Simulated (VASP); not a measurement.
# Sound and unsound inputs on LaSiPt, part 2 of 3

Which changes to a sound input spoil a run on LaSiPt, which are harmless, and which give a warning? All runs use PBEsol. The start is a computed cell from the Materials Project.

VASP 6.6.1; PBEsol; plane waves and PAW (La, Si, Pt).

Still holding for the runs below: The k-mesh is coarse for a metal.

So far. Step 2 (Reference run): The pressure is -3.23 GPa and the largest force 0.040 eV/Å, so the cell is not at a minimum at these settings.

### 5. Total energy, forces and stress (PBEsol), changed input

A single point gives energy, forces and stress at these settings. Some settings are moved from the usual, to see what they do.

Contents of INCAR:

```
SYSTEM = LaSiPt
PREC = Accurate
ENCUT = 400
EDIFF = 1E-06
NELM = 100
ISMEAR = -1
SIGMA = 0.05
LREAL = .FALSE.
ALGO = Damped
GGA = PS
NBANDS = 31
LASPH = .TRUE.
LORBIT = 11
LWAVE = .FALSE.
LCHARG = .FALSE.
KPAR = 4
ISIF = 2
TIME = 0.1
KSPACING = 0.4
```

Contents of POSCAR:

```
LaSiPt
1.0
    0.0000000000     -4.2697249800      0.0000000000
   -4.2697249800      0.0000000000      0.0000000000
    2.1348624900     -2.1348624900     -7.3056382500
La Si Pt
2 2 2
Direct
    0.3299641300      0.6700358700      0.3400717400
    0.0799641300      0.4200358700      0.8400717400
    0.7496257600      0.2503742400      0.5007484800
    0.4996257600      0.0003742400      0.0007484800
    0.9174091100      0.0825908900      0.1651817800
    0.6674091100      0.8325908900      0.6651817800
```

The projector-augmented-wave data sets are La, Si and Pt (PBE family, release 64).

Command:

```sh
> mpirun -np 4 vasp_std
```

The program printed:

```text
[banner, memory and clock lines left out]
running    4 mpi-ranks, on    1 nodes
[...]
[... a notice as in an earlier step ...]

 LDA part: xc-table for (Slater+PW92), standard interpolation
 [... a notice as in an earlier step ...]

 INCAR ok, starting setup
 POSCAR ok, starting setup
[...]
entering main loop
       N       E                     dE             d eps       ncg     rms           ort
DAV:   1     0.646411236884E+03    0.64641E+03   -0.14623E+04   527   0.194E+03
DAV:   2     0.267160579903E+03   -0.37925E+03   -0.33979E+03   527   0.447E+02
DAV:   3     0.949453672437E+02   -0.17222E+03   -0.16451E+03   527   0.247E+02
DAV:   4     0.471938578227E+02   -0.47752E+02   -0.47009E+02   527   0.140E+02
[...]
DMP:  98    -0.429866639373E+02   -0.29046E-03   -0.28147E-03   527   0.991E-03   0.287E-02
DMP:  99    -0.429869431469E+02   -0.27921E-03   -0.27046E-03   527   0.952E-03   0.276E-02
DMP: 100    -0.429872114008E+02   -0.26825E-03   -0.25996E-03   527   0.916E-03   0.265E-02
 final diagonalization occupied
|                                                                             |
|           W    W    AA    RRRRR   N    N  II  N    N   GGGG   !!!           |
|           W    W   A  A   R    R  NN   N  II  NN   N  G    G  !!!           |
|           W    W  A    A  R    R  N N  N  II  N N  N  G       !!!           |
|           W WW W  AAAAAA  RRRRR   N  N N  II  N  N N  G  GGG   !            |
|           WW  WW  A    A  R   R   N   NN  II  N   NN  G    G                |
|           W    W  A    A  R    R  N    N  II  N    N   GGGG   !!!           |
|                                                                             |
|     The electronic self-consistency was not achieved in the given           |
|     number of steps (NELM). The forces and other quantities evaluated       |
|     might not be reliable so examine the results carefully. If you find     |
|     spurious results, we suggest increasing NELM, if you were close to      |
|     convergence or switching to a different ALGO or adjusting the           |
|     density mixing parameters otherwise.                                    |
|                                                                             |

   1 F= -.42987211E+02 E0= -.42965637E+02  d E =-.431480E-01
```

Run time: 1.8 min. Hardware: 4 MPI ranks of AMD EPYC 7R43, shared host; peak memory 0.93 GiB.

Parts of OUTCAR (step 5):

```text
 k-point     1 :       0.0000    0.0000    0.0000
  band No.  band energies     occupation
    ...
     19       5.2002      2.00000
     20       5.4206      2.00000
     21       5.7639      2.00000
     22       8.2258      1.99825
     23       8.2258      1.99825
     24       8.8502      0.00860
     25       8.9951      0.00048
     26       8.9951      0.00048
     27       9.2160      0.00001
     28       9.3520      0.00000
    ...

  Total       -2.3974175     -2.3974175     -3.4597973      0.0000000      0.0000000      0.0000000
  in kB      -28.8400688    -28.8400688    -41.6201143      0.0000000      0.0000000      0.0000000
  external PRESSURE =     -33.1000839 kB  Pullay stress =       0.0000000 kB

 POSITION                                       TOTAL-FORCE (eV/Angst)
 -----------------------------------------------------------------------------------
     -2.13486     -2.13486     -2.48444         0.000000     -0.000000      0.051801
      0.00000     -2.13486     -6.13726         0.000000     -0.000000      0.051801
      0.00000     -4.26972     -3.65829         0.000000     -0.000000     -0.132864
      0.00000     -2.13486     -0.00547         0.000000     -0.000000     -0.132864
      0.00000     -4.26972     -1.20676        -0.000000      0.000000      0.081063
     -2.13486     -4.26972     -4.85958        -0.000000      0.000000      0.081063
 -----------------------------------------------------------------------------------
    total drift:                               -0.000029      0.000029      0.003352

  FREE ENERGIE OF THE ION-ELECTRON SYSTEM (eV)
  ---------------------------------------------------
  free  energy   TOTEN  =       -42.9872114008 eV

  energy  without entropy=      -42.9440634253  energy(sigma->0) =      -42.96563741

[... 7 parts as in an earlier step ...]

[... 12 further parts left out ...]
[key lines of the parts left out:]
E-fermi :   8.5781
```

EDIFF was not reached within NELM cycles, so the run counts as unconverged.

Settings moved from the usual: ALGO = Damped, TIME = 0.1 and KSPACING = 0.4.

The mesh holds 17 irreducible points against 30.

### 6. Full relaxation (PBEsol), changed input

Properties are meant for the cell that this level of theory prefers, so cell and atoms are relaxed first (ISIF = 3) until forces and stress are small; EDIFFG sets the threshold. Some settings are moved from the usual, to see what they do.

Contents of INCAR:

```
SYSTEM = LaSiPt
PREC = Medium
ENCUT = 400
EDIFF = 1E-06
NELM = 100
ISMEAR = -1
SIGMA = 0.05
LREAL = .FALSE.
ALGO = Normal
GGA = PS
NBANDS = 31
LASPH = .TRUE.
LORBIT = 11
LWAVE = .FALSE.
LCHARG = .FALSE.
KPAR = 4
IBRION = 2
NSW = 60
ISIF = 3
EDIFFG = -0.01
```

POSCAR is that of step 5.

Contents of KPOINTS:

```
Automatic mesh
0
Gamma
3 3 3
0 0 0
```

Command:

```sh
> mpirun -np 4 vasp_std
```

The program printed:

```text
[... set-up lines as in an earlier step ...]
 entering main loop
       N       E                     dE             d eps       ncg     rms          rms(c)
DAV:   1     0.435199537978E+03    0.43520E+03   -0.16141E+04   372   0.182E+03
DAV:   2     0.669461140961E+02   -0.36825E+03   -0.35400E+03   468   0.340E+02
DAV:   3    -0.252362563711E+02   -0.92182E+02   -0.89839E+02   580   0.166E+02
DAV:   4    -0.432486532431E+02   -0.18012E+02   -0.17024E+02   712   0.635E+01
DAV:   5    -0.451157884119E+02   -0.18671E+01   -0.18087E+01   624   0.223E+01    0.147E+01
DAV:   6    -0.436987714198E+02    0.14170E+01   -0.28564E+01   624   0.291E+01    0.566E+00
DAV:   7    -0.431280255614E+02    0.57075E+00   -0.52537E+00   616   0.166E+01    0.340E+00
DAV:   8    -0.431156655276E+02    0.12360E-01   -0.79134E-01   696   0.457E+00    0.157E+00
DAV:   9    -0.430763555436E+02    0.39310E-01   -0.24245E-01   624   0.316E+00    0.326E-01
DAV:  10    -0.430766929916E+02   -0.33745E-03   -0.15730E-02   656   0.909E-01    0.165E-01
DAV:  11    -0.430768511744E+02   -0.15818E-03   -0.19876E-03   736   0.287E-01    0.673E-02
DAV:  12    -0.430769236274E+02   -0.72453E-04   -0.29342E-04   720   0.102E-01    0.288E-02
DAV:  13    -0.430769300722E+02   -0.64449E-05   -0.15003E-04   744   0.792E-02    0.170E-02
DAV:  14    -0.430769374241E+02   -0.73519E-05   -0.67761E-05   696   0.441E-02    0.636E-03
DAV:  15    -0.430769388039E+02   -0.13798E-05   -0.12225E-05   616   0.183E-02    0.346E-03
DAV:  16    -0.430769384292E+02    0.37472E-06   -0.11320E-06   344   0.929E-03
   1 F= -.43076938E+02 E0= -.43063098E+02  d E =-.430769E+02
 curvature:   0.00 expect dE= 0.000E+00 dE for cont linesearch  0.000E+00
 trial: gam= 0.00000 g(F)=  0.379E-02 g(S)=  0.182E+00 ort = 0.000E+00 (trialstep = 0.100E+01)
 search vector abs. value=  0.186E+00
 bond charge predicted
       N       E                     dE             d eps       ncg     rms          rms(c)
DAV:   1    -0.448168410931E+02   -0.17399E+01   -0.40899E+01   522   0.479E+01    0.860E+00
DAV:   2    -0.432572699555E+02    0.15596E+01   -0.79743E+00   540   0.221E+01    0.244E+00
DAV:   3    -0.430881646398E+02    0.16911E+00   -0.71480E-01   576   0.884E+00    0.113E+00
DAV:   4    -0.430541089605E+02    0.34056E-01   -0.39017E-01   616   0.449E+00    0.454E-01
DAV:   5    -0.430498447210E+02    0.42642E-02   -0.76055E-02   712   0.207E+00    0.287E-01
DAV:   6    -0.430510590186E+02   -0.12143E-02   -0.68017E-03   624   0.503E-01    0.138E-01
DAV:   7    -0.430517127522E+02   -0.65373E-03   -0.25469E-03   744   0.290E-01    0.966E-02
DAV:   8    -0.430520847179E+02   -0.37197E-03   -0.13385E-03   712   0.178E-01    0.324E-02
DAV:   9    -0.430521201289E+02   -0.35411E-04   -0.45895E-04   736   0.151E-01    0.251E-02
DAV:  10    -0.430521103315E+02    0.97974E-05   -0.13231E-04   728   0.890E-02    0.104E-02
DAV:  11    -0.430521194446E+02   -0.91132E-05   -0.66028E-05   698   0.391E-02    0.457E-03
DAV:  12    -0.430521195737E+02   -0.12908E-06   -0.37567E-06   480   0.127E-02
   2 F= -.43052120E+02 E0= -.43037690E+02  d E =0.248189E-01
[... from here on, the cycles between the ionic steps are left out ...]
   3 F= -.43119609E+02 E0= -.43105511E+02  d E =-.426705E-01
   4 F= -.43119607E+02 E0= -.43105504E+02  d E =-.426683E-01
   5 F= -.43121831E+02 E0= -.43107819E+02  d E =-.222424E-02
   6 F= -.43121842E+02 E0= -.43107837E+02  d E =-.223570E-02
   7 F= -.43122152E+02 E0= -.43108100E+02  d E =-.309373E-03
   8 F= -.43122256E+02 E0= -.43108158E+02  d E =-.413799E-03
   9 F= -.43122418E+02 E0= -.43108278E+02  d E =-.162282E-03
 trial-energy change:   -0.000162  1 .order   -0.000164   -0.000205   -0.000123
 step:   0.7726(harm=  0.7726)  dis= 0.00361  next Energy=   -43.122512 (dE=-0.256E-03)
 bond charge predicted
       N       E                     dE             d eps       ncg     rms          rms(c)
DAV:   1    -0.431226191587E+02   -0.20136E-03   -0.56652E-02   502   0.137E+00    0.134E-01
DAV:   2    -0.431225377575E+02    0.81401E-04   -0.58108E-03   550   0.620E-01    0.479E-02
DAV:   3    -0.431225141525E+02    0.23605E-04   -0.38952E-04   616   0.172E-01    0.235E-02
DAV:   4    -0.431225036455E+02    0.10507E-04   -0.77549E-05   648   0.674E-02    0.823E-03
DAV:   5    -0.431225050048E+02   -0.13593E-05   -0.73325E-06   560   0.177E-02    0.517E-03
DAV:   6    -0.431225063121E+02   -0.13073E-05   -0.11858E-06   376   0.954E-03    0.147E-03
DAV:   7    -0.431225066982E+02   -0.38608E-06   -0.43578E-07   291   0.114E-02
  10 F= -.43122507E+02 E0= -.43108305E+02  d E =-.250493E-03
 curvature:  -0.98 expect dE=-0.223E-04 dE for cont linesearch -0.142E-06
 trial: gam= 0.07185 g(F)=  0.201E-05 g(S)=  0.208E-04 ort =-0.156E-04 (trialstep = 0.402E+00)
 search vector abs. value=  0.292E-04
 reached required accuracy - stopping structural energy minimisation
```

Elapsed: 73 s, on 4 MPI ranks; peak memory 0.6 GiB; 4.8 min of CPU time.

OUTCAR, selected parts (step 6):

```text
   k-points           NKPTS =      6   k-points in BZ     NKDIM =      6   number of bands    NBANDS=     31

   NELECT =      50.0000    total number of electrons

 E-fermi :   8.9886

 k-point     1 :       0.0000    0.0000    0.0000
  band No.  band energies     occupation
    ...
     19       5.4476      2.00000
     20       5.6375      2.00000
     21       6.0266      2.00000
     22       8.6030      1.99911
     23       8.6031      1.99911
     24       9.1826      0.04048
     25       9.3832      0.00075
     26       9.3832      0.00075
     27       9.4948      0.00008
     28       9.7100      0.00000
    ...

  Total       -0.0153018     -0.0153018      0.0460219      0.0000000      0.0000000      0.0000000
  in kB       -0.1896628     -0.1896628      0.5704328      0.0000000      0.0000000      0.0000000
  external PRESSURE =       0.0637024 kB  Pullay stress =       0.0000000 kB

 POSITION                                       TOTAL-FORCE (eV/Angst)
 -----------------------------------------------------------------------------------
     -2.10718     -2.10718     -2.46357        -0.000000      0.000000     -0.000397
      0.00000     -2.10718     -6.10252        -0.000000      0.000000     -0.000397
      0.00000     -4.21437     -3.65491         0.000000     -0.000000     -0.003009
      0.00000     -2.10718     -0.01596         0.000000     -0.000000     -0.003009
      0.00000     -4.21437     -1.20310         0.000000      0.000000      0.003405
     -2.10718     -4.21437     -4.84206        -0.000000     -0.000000      0.003405
 -----------------------------------------------------------------------------------
    total drift:                                0.000055     -0.000056      0.000656

  FREE ENERGIE OF THE ION-ELECTRON SYSTEM (eV)
  ---------------------------------------------------
  free  energy   TOTEN  =       -43.1225066982 eV

  energy  without entropy=      -43.0941039667  energy(sigma->0) =      -43.10830533

 reached required accuracy - stopping structural energy minimisation

[... 5 parts as in an earlier step ...]

[... 11 further parts left out ...]
```

The run converged; its settings lie outside those of the reference runs, so its numbers are set aside.

Settings moved from the usual: PREC = Medium and k-mesh = 3×3×3.

The mesh holds 6 irreducible points against 30. PREC = Medium changes the FFT grids.

### 7. Full relaxation (PBEsol), changed input, try 2

This run is made with a changed input; what comes of it follows.

Contents of INCAR:

```
SYSTEM = LaSiPt
PREC = Accurate
ENCUT = 400
EDIFF = 1E-06
NELM = 53
ISMEAR = -1
SIGMA = 0.05
LREAL = .FALSE.
ALGO = Normal
GGA = PS
NBANDS = 31
LASPH = .TRUE.
LORBIT = 11
LWAVE = .FALSE.
LCHARG = .FALSE.
KPAR = 4
IBRION = 3
NSW = 30
ISIF = 3
EDIFFG = -0.01
POTIM = 3
```

POSCAR is that of step 6.

Contents of KPOINTS:

```
Automatic mesh
0
Gamma
6 6 6
0 0 0
```

Command:

```sh
> mpirun -np 4 vasp_std
```

The program printed:

```text
[... set-up lines as in an earlier step ...]
 entering main loop
       N       E                     dE             d eps       ncg     rms          rms(c)
[... 16 cycles as in an earlier step ...]
   1 F= -.43032088E+02 E0= -.43017290E+02  d E =-.430321E+02
 summed vel is now -4.814824860968090E-035  4.814824860968090E-035
  1.734723475976807E-018
quench:  g(F)=  0.140E-02 g(S)=  0.105E+01 dE (1.order)=-0.210E+01
[...]
N       E                     dE             d eps       ncg     rms          rms(c)
DAV:   1    -0.206520074357E+03   -0.16349E+03   -0.67791E+03  2783   0.684E+02    0.338E+02
DAV:   2    -0.153071455494E+02    0.19121E+03   -0.40868E+02  2888   0.264E+02    0.518E+01
DAV:   3     0.181860892321E+02    0.33493E+02   -0.54728E+01  3234   0.796E+01    0.340E+01
DAV:   4     0.268825216968E+02    0.86964E+01   -0.31314E+01  3526   0.570E+01    0.265E+01
[...]
DAV:  11     0.260040430925E+02   -0.40902E-05   -0.14838E-04  3288   0.163E-01    0.836E-02
DAV:  12     0.260040404472E+02   -0.26453E-05   -0.51166E-05  3064   0.976E-02    0.167E-02
DAV:  13     0.260040404165E+02   -0.30690E-07   -0.14034E-06  1584   0.129E-02
   2 F= 0.26004040E+02 E0= 0.26018431E+02  d E =0.690361E+02
 summed vel is now -3.081487911019577E-033  3.081487911019577E-033
quench:  g(F)=  0.164E+02 g(S)=  0.607E+04 dE (1.order)=-0.120E+05
[...]
N       E                     dE             d eps       ncg     rms          rms(c)
DAV:   1    -0.288873981516E+04   -0.29147E+04   -0.91581E+03  3373   0.559E+01BRMIX: very serious problems
 the old and the new charge density differ
 old charge density:    50.00000 new   50.00150
BRMIX: very serious problems
 the old and the new charge density differ
 old charge density:    50.00000 new   50.00150
BRMIX: very serious problems
 the old and the new charge density differ
 old charge density:    50.00000 new   50.00150
BRMIX: very serious problems
 the old and the new charge density differ
 old charge density:    50.00000 new   50.00150
    0.124E+02
DAV:   2     0.354546620642E+03    0.32433E+04   -0.40601E+02  2679   0.335E+01BRMIX: very serious problems
 the old and the new charge density differ
 old charge density:    50.00150 new   50.01592
BRMIX: very serious problems
 the old and the new charge density differ
 old charge density:    50.00150 new   50.01592
BRMIX: very serious problems
 the old and the new charge density differ
 old charge density:    50.00150 new   50.01592
BRMIX: very serious problems
 the old and the new charge density differ
 old charge density:    50.00150 new   50.01592
    0.594E+01
DAV:   3     0.173629272928E+04    0.13817E+04   -0.55556E+02  3220   0.345E+01BRMIX: very serious problems
 the old and the new charge density differ
 old charge density:    50.01592 new   50.01484
BRMIX: very serious problems
[...]
|                                                                             |
|           W    W    AA    RRRRR   N    N  II  N    N   GGGG   !!!           |
|           W    W   A  A   R    R  NN   N  II  NN   N  G    G  !!!           |
|           W    W  A    A  R    R  N N  N  II  N N  N  G       !!!           |
|           W WW W  AAAAAA  RRRRR   N  N N  II  N  N N  G  GGG   !            |
|           WW  WW  A    A  R   R   N   NN  II  N   NN  G    G                |
|           W    W  A    A  R    R  N    N  II  N    N   GGGG   !!!           |
|                                                                             |
|     Your highest band is occupied at some k-points! Unless you are          |
|     performing a calculation for an insulator or semiconductor, without     |
|     unoccupied bands, you have included TOO FEW BANDS!! Please increase     |
|     the parameter NBANDS in file INCAR to ensure that the highest band      |
|     is unoccupied at all k-points. It is always recommended to include      |
|     a few unoccupied bands to accelerate the convergence of                 |
|     molecular-dynamics runs (even for insulators or semiconductors),        |
|     since the presence of unoccupied bands improves wavefunction            |
|     prediction and helps to suppress 'band-crossings'.                      |
|                                                                             |
 -----------------------------------------------------------------------------

   3 F= 0.24065039E+04 E0= 0.24067533E+04  d E =0.238050E+04
  4.440892098500626E-016
quench:  g(F)=  0.106E+03 g(S)=  0.109E+05 dE (1.order)=-0.111E+05
[...]
-----------------------------------------------------------------------------
|                                                                             |
|     EEEEEEE  RRRRRR   RRRRRR   OOOOOOO  RRRRRR      ###     ###     ###     |
|     E        R     R  R     R  O     O  R     R     ###     ###     ###     |
|     E        R     R  R     R  O     O  R     R     ###     ###     ###     |
|     EEEEE    RRRRRR   RRRRRR   O     O  RRRRRR       #       #       #      |
|     E        R   R    R   R    O     O  R   R                               |
|     E        R    R   R    R   O     O  R    R      ###     ###     ###     |
|     EEEEEEE  R     R  R     R  OOOOOOO  R     R     ###     ###     ###     |
|                                                                             |
|     Orbital orthonormalization failed in the inversion of matrix            |
|     LAPACK: Routine ZPOTRF failed! kpoint: 1 spin: 1                        |
|                                                                             |
|     Possible solutions for this issue are:                                  |
|     - Please check whether the atoms are too close to each other.           |
|     - Decreasing POTIM might help during relaxations or MDs.                |
|     - Deleting CHGCAR or WAVECAR if incompatible with the structure.        |
|     - Try calculating without symmetrizing (ISYM = 0 or ISYM = -1).         |
|     - As last resort: using a different PAW for some of the atoms.          |
|                                                                             |
|       ---->  I REFUSE TO CONTINUE WITH THIS SICK JOB ... BYE!!! <----       |
|                                                                             |
 -----------------------------------------------------------------------------

1
1
1
1
```

Elapsed: 3 min, on 4 MPI ranks.

The run ended with an error.

VASP's message: “Orbital orthonormalization failed in the inversion of matrix LAPACK: Routine ZPOTRF failed! kpoint: 1 spin: 1”. No number of this run is used.

The fault in the input: ionic step far too long (POTIM = 3.0 and IBRION = 3). Lower POTIM, or use IBRION = 2.

(Continued in part 3 of 3.)

[Lines on the potential files, build, host, timing and source positions are cut from VASP's logs without a mark.]

[Logs are printed without paths, hosts, clocks, repeated set-up lines and the standing remarks that a program may print on its own settings, such as how far it seeks lower states.]

[Hosts, paths, dates, database ids (printed as entryN), source tags and the programs' standing remarks are cut or masked in the printed files.]

[A measured line is paired with the nearest computed mode of its activity, which favours agreement.]

[In band tables of VASP the shares of atoms and orbitals are scaled to a sum of 1 inside the atoms' spheres.]
